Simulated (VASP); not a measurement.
# SrCo2As2: cell size and functional, part 3 of 3

Which functional gives which lattice for SrCo2As2? The starting structure is a computed structure from the Materials Project. The first relaxation on each setting starts from this cell expanded by 3 % in volume.

VASP 6.6.1.

Results so far: PBEsol 17.48 Å³ an atom; PBE 18.37 Å³ an atom; r2SCAN 18.12 Å³ an atom; r2SCAN + rVV10 17.88 Å³ an atom.

### Step 8. Relaxation with vdW-DF-cx

Level of this step: vdW-DF-cx, spin-polarised from a ferromagnetic start; plane waves and PAW (Sr_sv, As, Co) (VASP).

vdW-DF-cx takes its exchange from the same plasmon model as its correlation. This run starts from the cell of an earlier relaxation, which isn't shown; the restart sets up the plane waves anew.

INCAR

```
SYSTEM = SrCo2As2
PREC = Accurate
ENCUT = 450
EDIFF = 1E-06
NELM = 100
ISMEAR = 1
SIGMA = 0.15
LREAL = .FALSE.
ALGO = Normal
GGA = CX
AGGAC = 0
LUSE_VDW = .TRUE.
LASPH = .TRUE.
NBANDS = 30
ISPIN = 2
MAGMOM = 0 0 0 2 2
LMAXMIX = 4
LORBIT = 11
LWAVE = .FALSE.
LCHARG = .FALSE.
KPAR = 8
IBRION = 2
NSW = 50
ISIF = 3
EDIFFG = -0.006
```

POSCAR

```
SrCo2As2
1.0
   -3.9259804495      0.0000000000      0.0000000000
    0.0000000000      3.9259804495      0.0000000000
    1.9629902247     -1.9629902247     -5.7137040215
Sr As Co
1 2 2
Direct
    0.0000000000      0.0000000000      0.0000000000
    0.3565883119      0.3565883119      0.7131766238
    0.6434116881      0.6434116881      0.2868233762
    0.2500000000      0.7500000000      0.5000000000
    0.7500000000      0.2500000000      0.5000000000
```

KPOINTS

```
Automatic mesh
0
Gamma
8 8 8
0 0 0
```

The projector-augmented-wave data sets are Sr_sv, As and Co (PBE family, release 64).

Run with:

```sh
> mpirun -np 8 vasp_std
```

The program printed:

```text
[banner, memory and clock lines left out]
running    8 mpi-ranks, on    1 nodes
[...]
[... a notice as in an earlier step ...]

 [... a notice as in an earlier step ...]

 [... a notice as in an earlier step ...]

 LDA part: xc-table for (Slater+PW92), standard interpolation
 POSCAR, INCAR and KPOINTS ok, starting setup
[...]
entering main loop
       N       E                     dE             d eps       ncg     rms          rms(c)
DAV:   1     0.265964219287E+03    0.26596E+03   -0.15194E+04  7080   0.118E+03
DAV:   2    -0.147815739896E+01   -0.26744E+03   -0.25381E+03  7290   0.289E+02
DAV:   3    -0.205246767132E+02   -0.19047E+02   -0.18469E+02  8680   0.869E+01
DAV:   4    -0.212650832374E+02   -0.74041E+00   -0.73501E+00 11538   0.149E+01
[...]
DAV:  15    -0.188956080864E+02   -0.86569E-05   -0.30160E-05  9678   0.384E-02    0.162E-02
DAV:  16    -0.188956094554E+02   -0.13690E-05   -0.50514E-06  9332   0.136E-02    0.473E-03
DAV:  17    -0.188956097165E+02   -0.26113E-06   -0.54441E-07  4480   0.692E-03
   1 F= -.18895610E+02 E0= -.18896504E+02  d E =-.188956E+02  mag=     0.9939
[...]
reached required accuracy - stopping structural energy minimisation
```

Elapsed: 56 s, on 8 MPI ranks of Intel Xeon 6975P-C (Granite Rapids), shared host; peak memory 4.9 GiB.

From OUTCAR (step 8):

```text
  Total       -0.0115217     -0.0115217      0.0101979      0.0000000     -0.0000000      0.0000000
  in kB       -0.2096101     -0.2096101      0.1855274      0.0000000     -0.0000000      0.0000000
  external PRESSURE =      -0.0778976 kB  Pullay stress =       0.0000000 kB

 POSITION                                       TOTAL-FORCE (eV/Angst)
 -----------------------------------------------------------------------------------
      0.00000      0.00000      0.00000         0.000000     -0.000000     -0.000000
     -0.00000      0.00000     -4.07488        -0.000000      0.000000     -0.001056
     -1.96299      1.96299     -1.63882         0.000000     -0.000000      0.001056
     -0.00000      1.96299     -2.85685        -0.000000      0.000000     -0.000000
     -1.96299      0.00000     -2.85685        -0.000000     -0.000000      0.000000
 -----------------------------------------------------------------------------------
    total drift:                               -0.000000      0.000000     -0.000000

  FREE ENERGIE OF THE ION-ELECTRON SYSTEM (eV)
  ---------------------------------------------------
  free  energy   TOTEN  =       -18.8956097165 eV

  energy  without entropy=      -18.8982930013  energy(sigma->0) =      -18.89650414

 magnetization (x)
# of ion       s       p       d       tot
------------------------------------------
    1        0.001   0.001   0.009   0.012
    2        0.001   0.002  -0.001   0.002
    3        0.001   0.002  -0.001   0.002
    4        0.008  -0.000   0.467   0.475
    5        0.008  -0.000   0.467   0.475
--------------------------------------------------
tot          0.019   0.004   0.940   0.964

[... 2 parts as in an earlier step ...]

[... 2 further parts left out ...]
[key lines of the parts left out:]
E-fermi :   6.5189
```

With vdW-DF-cx the relaxed cell holds 17.613 Å³ an atom, -2.95 % against the starting cell, with a = 3.926 Å and c = 11.427 Å. That is +0.79 % from PBEsol.

### Step 9. Relaxation with BLYP

BLYP comes from molecular chemistry and underbinds dense solids. This run starts from the cell of an earlier relaxation, which isn't shown; the restart sets up the plane waves anew.

Changes to INCAR since step 8:

```diff
@@ -9,6 +9,7 @@
 ALGO = Normal
-GGA = CX
-AGGAC = 0
-LUSE_VDW = .TRUE.
-LASPH = .TRUE.
+GGA = B5
+ALDAX = 1
+AGGAX = 1
+AGGAC = 1
+ALDAC = 0
 NBANDS = 30
@@ -16,2 +17,3 @@
 MAGMOM = 0 0 0 2 2
+LASPH = .TRUE.
 LMAXMIX = 4
```

POSCAR

```
SrCo2As2
1.0
   -4.0526193593      0.0000000000      0.0000000000
    0.0000000000      4.0526193593      0.0000000000
    2.0263096796     -2.0263096796     -5.9677319193
Sr As Co
1 2 2
Direct
    0.0000000000      0.0000000000      0.0000000000
    0.3523453873      0.3523453873      0.7046907746
    0.6476546127      0.6476546127      0.2953092254
    0.2500000000      0.7500000000      0.5000000000
    0.7500000000      0.2500000000      0.5000000000
```

KPOINTS is that of step 8.

Run with:

```sh
> mpirun -np 8 vasp_std
```

The program printed:

```text
[banner, memory and clock lines left out]
running    8 mpi-ranks, on    1 nodes
[...]
[... a notice as in an earlier step ...]

 [... a notice as in an earlier step ...]

 LDA part: xc-table for (Slater(with rela. corr.)+VWN5), standard interpolation
 POSCAR, INCAR and KPOINTS ok, starting setup
[...]
entering main loop
       N       E                     dE             d eps       ncg     rms          rms(c)
DAV:   1     0.255559644939E+03    0.25556E+03   -0.15089E+04  7080   0.115E+03
DAV:   2    -0.641266804513E+01   -0.26197E+03   -0.24845E+03  7298   0.282E+02
DAV:   3    -0.252343542660E+02   -0.18822E+02   -0.18296E+02  8748   0.852E+01
DAV:   4    -0.259824362708E+02   -0.74808E+00   -0.74208E+00 11604   0.149E+01
[...]
DAV:  15    -0.240975477755E+02   -0.31168E-05   -0.17366E-05 10050   0.314E-02    0.185E-02
DAV:  16    -0.240975513719E+02   -0.35964E-05   -0.56448E-06  8982   0.188E-02    0.517E-03
DAV:  17    -0.240975518476E+02   -0.47573E-06   -0.56221E-07  5904   0.533E-03
[...]
7 F= -.24097567E+02 E0= -.24097798E+02  d E =-.148032E-04  mag=     1.1456
   8 F= -.24097568E+02 E0= -.24097800E+02  d E =-.162240E-04  mag=     1.1455
   9 F= -.24097569E+02 E0= -.24097801E+02  d E =-.168569E-04  mag=     1.1454
  10 F= -.24097565E+02 E0= -.24097797E+02  d E =0.366043E-05  mag=     1.1447
  11 F= -.24097182E+02 E0= -.24097411E+02  d E =0.387136E-03  mag=     1.1427
  12 F= -.24097547E+02 E0= -.24097777E+02  d E =0.220530E-04  mag=     1.1445
  13 F= -.24097558E+02 E0= -.24097789E+02  d E =0.103699E-04  mag=     1.1446
  14 F= -.24097563E+02 E0= -.24097794E+02  d E =0.556392E-05  mag=     1.1447
  15 F= -.24097564E+02 E0= -.24097795E+02  d E =0.452828E-05  mag=     1.1447
  16 F= -.24097577E+02 E0= -.24097804E+02  d E =-.128318E-04  mag=     1.1458
  17 F= -.24097361E+02 E0= -.24097580E+02  d E =0.202764E-03  mag=     1.1489
  18 F= -.24097556E+02 E0= -.24097781E+02  d E =0.799942E-05  mag=     1.1466
  19 F= -.24097567E+02 E0= -.24097794E+02  d E =-.329003E-05  mag=     1.1463
  20 F= -.24097573E+02 E0= -.24097801E+02  d E =-.903698E-05  mag=     1.1460
  21 F= -.24097575E+02 E0= -.24097802E+02  d E =-.107526E-04  mag=     1.1459
  22 F= -.24097576E+02 E0= -.24097803E+02  d E =-.115233E-04  mag=     1.1458
[...]
reached required accuracy - stopping structural energy minimisation
```

The job ended after 4.5 min (8 MPI ranks; peak memory 3.4 GiB).

Parts of OUTCAR (step 9):

```text
  Total       -0.0287871     -0.0287871     -0.0272570      0.0000000      0.0000000     -0.0000000
  in kB       -0.4699952     -0.4699952     -0.4450129      0.0000000      0.0000000     -0.0000000
  external PRESSURE =      -0.4616678 kB  Pullay stress =       0.0000000 kB

 POSITION                                       TOTAL-FORCE (eV/Angst)
 -----------------------------------------------------------------------------------
     -0.00000      0.00000     -0.00000         0.000000      0.000000      0.000000
     -0.00000      0.00000     -4.20641         0.000000     -0.000000      0.005948
     -2.02718      2.02718     -1.76354        -0.000000      0.000000     -0.005948
     -0.00000      2.02718     -2.98497        -0.000000      0.000000      0.000000
     -2.02718      0.00000     -2.98497         0.000000     -0.000000     -0.000000
 -----------------------------------------------------------------------------------
    total drift:                               -0.000000      0.000000     -0.000000

  FREE ENERGIE OF THE ION-ELECTRON SYSTEM (eV)
  ---------------------------------------------------
  free  energy   TOTEN  =       -24.0975756996 eV

  energy  without entropy=      -24.0982587085  energy(sigma->0) =      -24.09780337

 magnetization (x)
# of ion       s       p       d       tot
------------------------------------------
    1        0.001   0.001   0.008   0.010
    2        0.001   0.000  -0.002  -0.000
    3        0.001   0.000  -0.002  -0.000
    4        0.009  -0.000   0.551   0.559
    5        0.009  -0.000   0.551   0.559
--------------------------------------------------
tot          0.020   0.002   1.107   1.128

[... 2 parts as in an earlier step ...]

[... 2 further parts left out ...]
[key lines of the parts left out:]
E-fermi :   6.1922
```

With BLYP the relaxed cell holds 19.627 Å³ an atom, +8.14 % against the starting cell, with a = 4.054 Å and c = 11.940 Å. That is +12.31 % from PBEsol.

### Step 10. The runs compared

| level | ended | volume (Å³/atom) | against the starting cell (%) | a (Å) | c (Å) | pressure left (GPa) | core minutes |
| --- | --- | --- | --- | --- | --- | --- | --- |
| PBEsol | converged | 17.476 | -3.71 | 3.911 | 11.4254 | 0.04 | 42.1 |
| LDA | finished, not usable | - | - | - | - | - | 108.0 |
| PBE | converged | 18.368 | 1.21 | 3.9798 | 11.5969 | -0.03 | 25.1 |
| PBEsol + D3(BJ) | not converged | - | - | - | - | - | 102.0 |
| r2SCAN | converged | 18.119 | -0.17 | 3.9864 | 11.402 | 0.0 | 74.8 |
| r2SCAN + rVV10 | converged | 17.876 | -1.5 | 3.9774 | 11.2999 | -0.03 | 101.0 |
| vdW-DF-cx | converged | 17.613 | -2.95 | 3.926 | 11.4274 | -0.01 | 55.7 |
| BLYP | converged | 19.627 | 8.14 | 4.0544 | 11.9399 | -0.05 | 57.1 |

Core minutes are wall time times ranks, summed over the relaxations behind a row (those for a bulk modulus apart), on shared hosts.

### Step 11. Summary of results

```yaml
volume_pbesol: 17.48 Å³/atom
volume_pbe: 18.37 Å³/atom
volume_r2scan: 18.12 Å³/atom
volume_r2scan_rvv10: 17.88 Å³/atom
volume_vdw_df_cx: 17.61 Å³/atom
volume_blyp: 19.63 Å³/atom
```

Across 6 levels the volume of SrCo2As2 spans 12.3 %, from 17.48 Å³ an atom (PBEsol) to 19.63 Å³ (BLYP). Adding rVV10 to r2SCAN changes the volume by -1.3 %. All runs keep the symmetry of the start, so they can't find a distortion of lower symmetry. No result to use came from LDA and PBEsol + D3(BJ). Further runs on this material are not shown.

[Lines on the potential files, build, host, timing and source positions are cut from VASP's logs without a mark.]

[Logs are printed without paths, hosts, clocks, repeated set-up lines and the standing remarks that a program may print on its own settings, such as how far it seeks lower states.]

[Hosts, paths, dates, database ids (printed as entryN), source tags and the programs' standing remarks are cut or masked in the printed files.]
